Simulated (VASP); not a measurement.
# LaN3O6 in VASP: notebook

LaN3O6 is run at these levels: r2SCAN; tasks: single point.

All numbers are computed with VASP 6.6.1; they aren't measurements. Logs are shortened: lines on timing, memory, paths and dates and some standing lists are left out, and cuts for length are marked.

## Step 1: The cell of the first run

The typed cell holds 10 atoms: a = 6.242 Å, b = 6.242 Å, c = 6.242 Å, α = 115.42°, β = 115.42°, γ = 115.42°.

## Step 2: Single point, r2SCAN

File POSCAR:

```
LaN3O6
1.0
    5.2769790000      3.0466650000      1.3563090000
   -5.2769790000      3.0466650000      1.3563090000
    0.0000000000     -6.0933290000      1.3563090000
La O N
1 6 3
Direct
    0.2723000000      0.2723000000      0.2723000000
    0.5591000000      0.1531200000      0.1530800000
    0.1530800000      0.5591000000      0.1531200000
    0.1531200000      0.1530800000      0.5591000000
    0.6049000000      0.8606700000      0.8606300000
    0.8606300000      0.6049000000      0.8606700000
    0.8606700000      0.8606300000      0.6049000000
    0.4255000000      0.8858400000      0.8858600000
    0.8858600000      0.4255000000      0.8858400000
    0.8858400000      0.8858600000      0.4255000000
```

File INCAR.step1:

```
  PREC = Accurate
  ENCUT = 520
  ISMEAR = -1
  SIGMA = 0.1
  LREAL = F
  LASPH = T
  NELM = 100
  NBANDS = 42
  GGA = PE
  ALGO = Normal
  EDIFF = 1E-4
  LWAVE = T
  LCHARG = F
```

File INCAR.step2:

```
  PREC = Accurate
  ENCUT = 520
  EDIFF = 1E-6
  ISMEAR = -1
  SIGMA = 0.1
  LREAL = F
  LASPH = T
  NELM = 100
  ALGO = Normal
  ISIF = 2
  LWAVE = F
  LCHARG = F
  METAGGA = R2SCAN
  LMIXTAU = T
  NBANDS = 42
  ISTART = 1
```

File KPOINTS:

```
regular mesh
0
Gamma
  5 5 5
```

Potentials or basis: VASP PAW PBE potentials, release 64 (La, O, N).

Run with:

```sh
$ cat potpaw_PBE.64/La/POTCAR potpaw_PBE.64/O/POTCAR potpaw_PBE.64/N/POTCAR > POTCAR
$ cp INCAR.step1 INCAR
$ mpirun -np 1 vasp_std > vasp.out
$ cp INCAR.step2 INCAR
$ mpirun -np 1 vasp_std > vasp.out
```

OUTCAR:

```text
PREC = Accurate
   ENCUT = 520
   EDIFF = 1E-6
   ISMEAR = -1
   LREAL = F
   LASPH = T
   NELM = 100
   ISIF = 2
   METAGGA = R2SCAN
   ISTART = 1

 ion  position               nearest neighbor table
   1  0.272  0.272  0.272-   4 2.47   2 2.47   3 2.47   7 2.55   5 2.55   6 2.55   6 2.57   5 2.57
                             7 2.57
   2  0.559  0.153  0.153-   8 1.22   1 2.47
   3  0.153  0.559  0.153-   9 1.22   1 2.47
   4  0.153  0.153  0.559-  10 1.22   1 2.47
   5  0.605  0.861  0.861-   8 1.26   1 2.55   1 2.57
   6  0.861  0.605  0.861-   9 1.26   1 2.55   1 2.57
   7  0.861  0.861  0.605-  10 1.26   1 2.55   1 2.57
   8  0.425  0.886  0.886-   2 1.22   5 1.26
   9  0.886  0.425  0.886-   3 1.22   6 1.26
  10  0.886  0.886  0.425-   4 1.22   7 1.26

  LATTYP: Found a trigonal (rhomboedric) cell.
 ALAT       =     6.2424540371
 COS(alpha) =    -0.4291894572

  Lattice vectors:

 A1 = (   5.2769790000,   3.0466650000,   1.3563090000)
 A2 = (  -5.2769790000,   3.0466650000,   1.3563090000)
 A3 = (   0.0000000000,  -6.0933290000,   1.3563090000)

Analysis of symmetry for initial positions (statically):
=====================================================================
 Subroutine PRICEL returns:
 Original cell was already a primitive cell.

 Routine SETGRP: Setting up the symmetry group for a
 trigonal (rhombohedral) supercell.

 Subroutine GETGRP returns: Found  3 space group operations
 (whereof  3 operations were pure point group operations)
 out of a pool of 12 trial point group operations.

The static configuration has the point symmetry C_3 .

Analysis of symmetry for dynamics (positions and initial velocities):
=====================================================================
 Subroutine PRICEL returns:
 Original cell was already a primitive cell.

 Routine SETGRP: Setting up the symmetry group for a
 trigonal (rhombohedral) supercell.

 Subroutine GETGRP returns: Found  3 space group operations
 (whereof  3 operations were pure point group operations)
 out of a pool of 12 trial point group operations.

The dynamic configuration has the point symmetry C_3 .

 Subroutine INISYM returns: Found  3 space group operations
 (whereof  3 operations are pure point group operations),
 and found     1 'primitive' translations

[... 113 lines left out ...]
   NFREE  =      0    steps in history (QN), initial steepest desc. (CG)
   ISIF   =      2    stress and relaxation
   ISYM   =      2    0-nonsym 1-usesym 2-fastsym
   POTIM  = 0.5000    time-step for ionic-motion
   TEBEG  =    0.0;   TEEND  =   0.0 temperature during run
   PSTRESS=    0.0 pullay stress
   NELECT =      62.0000    total number of electrons
   NUPDOWN=      -1.0000    fix difference up-down
   EMIN   =  10.00;   EMAX   =-10.00  energy-range for DOS
   EFERMI =   0.00;   METHOD = LEGACY
   ISMEAR =    -1;   SIGMA  =   0.10  broadening in eV -4-tet -1-fermi 0-gaus
   EFERMI_NEDOS =   21; number of points for ismear=-14 and -15
   IALGO  =     38    algorithm
   IMIX   =      4    mixing-type and parameters
     AMIX     =   0.40;   BMIX     =  1.00
     AMIX_MAG =   1.60;   BMIX_MAG =  1.00
  volume/ion in A,a.u.               =      13.08        88.29
  Fermi-wavevector in a.u.,A,eV,Ry     =   1.276337  2.411928 22.164389  1.629037
  Thomas-Fermi vector in A             =   2.408999
   LORBIT       =      0    0 simple, 1 ext, 2 COOP (PROOUT), +10 PAW based schemes
   METAGGA = R2SCAN    functional components
   LHFCALC =     F    Hartree Fock is set to
   AEXX    =    0.0000 exact exchange contribution
   IVDW    =     0    specifies the selected vdW correction
   LEPSILON=     F    determine dielectric tensor
   LRPA    =     F    only Hartree local field effects (RPA)
 non-spin polarized calculation
  energy-cutoff  :      520.00
  volume of cell :      130.83
 maximum number of plane-waves:      3540
   NGX = 23   NGY = 23   NGZ = 23

 number of electron      62.0000008 magnetization

 Free energy of the ion-electron system (eV)
  ---------------------------------------------------
  ext. energy  EPLUGINS =         0.00000000
  ---------------------------------------------------
  free energy    TOTEN  =      -102.37931869 eV

  energy without entropy =     -102.37927129  energy(sigma->0) =     -102.37929499

 E-fermi :   3.5202     XC(G=0):  -9.9430

 val. band max:        2.4261336549   @ k =   0.4000   0.0000  -0.0000
 cond. band min:       4.5859473095   @ k =  -0.4000   0.4000   0.4000
 fundamental gap:      2.1598136546
 Fermi energy:         3.5201503893

 k-point     1 :       0.0000    0.0000    0.0000
  band No.  band energies     occupation
      1     -30.1985      2.00000
      2     -24.2931      2.00000
      3     -24.1573      2.00000
      4     -24.1573      2.00000
      5     -20.2406      2.00000
      6     -20.2406      2.00000
[... 1024 lines left out ...]
     41       6.5221      0.00000
     42       8.7831      0.00000

------------------------ aborting loop because EDIFF is reached ----------------------------------------

  FORCE on cell =-STRESS in cart. coord.  units (eV):
  Direction    XX          YY          ZZ          XY          YZ          ZX
  --------------------------------------------------------------------------------------
  -------------------------------------------------------------------------------------
  Total        2.0069187      2.0069180     11.9738970     -0.0000009      0.0000029     -0.0000000
  in kB       24.5765239     24.5765146    146.6311317     -0.0000108      0.0000360     -0.0000000
  external PRESSURE =      65.2613900 kB  Pullay stress =       0.0000000 kB

 VOLUME and BASIS-vectors are now :
 -----------------------------------------------------------------------------
  energy-cutoff  :      520.00
  volume of cell :      130.83
      direct lattice vectors                 reciprocal lattice vectors
     5.276979000  3.046665000  1.356309000     0.094751182  0.054704631  0.245765025
    -5.276979000  3.046665000  1.356309000    -0.094751182  0.054704631  0.245765025
     0.000000000 -6.093329000  1.356309000     0.000000000 -0.109409262  0.245765065

 POSITION                                       TOTAL-FORCE (eV/Angst)
 -----------------------------------------------------------------------------------
      0.00000      0.00000      1.10797        -0.000000      0.000000      0.072125
      2.14235      1.23713      1.17361         0.682250      0.395070      2.532012
     -2.14256      1.23676      1.17361        -0.683265      0.393312      2.532012
      0.00021     -2.47389      1.17361         0.001015     -0.788380      2.532012
     -1.34969     -0.77900      3.15505         0.511225      0.295800      2.156023
      1.34948     -0.77937      3.15505        -0.511783      0.294835      2.156023
      0.00021      1.55837      3.15505         0.000557     -0.590633      2.156023
     -2.42920     -1.40262      2.98008        -0.964744     -0.559783     -4.712077
      2.42931     -1.40244      2.98008         0.967158     -0.555603     -4.712077
     -0.00011      2.80506      2.98008        -0.002414      1.115383     -4.712077
 -----------------------------------------------------------------------------------
    total drift:                                0.000000     -0.000025     -0.000169

  FREE ENERGIE OF THE ION-ELECTRON SYSTEM (eV)
  ---------------------------------------------------
  free  energy   TOTEN  =      -102.3793186863 eV

  energy  without entropy=     -102.3792712915  energy(sigma->0) =     -102.37929499
```

Wall time 16 min (1 thread of Intel Xeon Platinum 8259CL at 2.50GHz (Skylake/Cascade Lake), shared host); peak memory 0.43 GiB.

Results:

```yaml
Free_energy: -102.3793 eV
Pressure: 6.5 GPa
Largest_force: 4.842 eV/Å
Band_gap_on_the_k_mesh: 2.16 eV (least direct gap 2.24 eV)
```

Forces in eV/Å, atoms in the order of the input:
```
La   0.000  0.000  0.072
O    0.682  0.395  2.532
O   -0.683  0.393  2.532
O    0.001 -0.788  2.532
O    0.511  0.296  2.156
O   -0.512  0.295  2.156
O    0.001 -0.591  2.156
N   -0.965 -0.560 -4.712
N    0.967 -0.556 -4.712
N   -0.002  1.115 -4.712
```

Stress tensor (GPa, compression positive):
```
 2.46  0.00  0.00
 0.00  2.46  0.00
 0.00  0.00 14.66
```

Caveat: the standard files for N, O and F lose accuracy on very short bonds; the stress differs along the axes, from 2 to 15 GPa; the PAW data sets were made with another functional, which shifts forces and pressure a little; spin-orbit coupling is left out, which moves the levels of the heavy elements. A k mesh can miss the band edges.

[end of part 1 of 2]
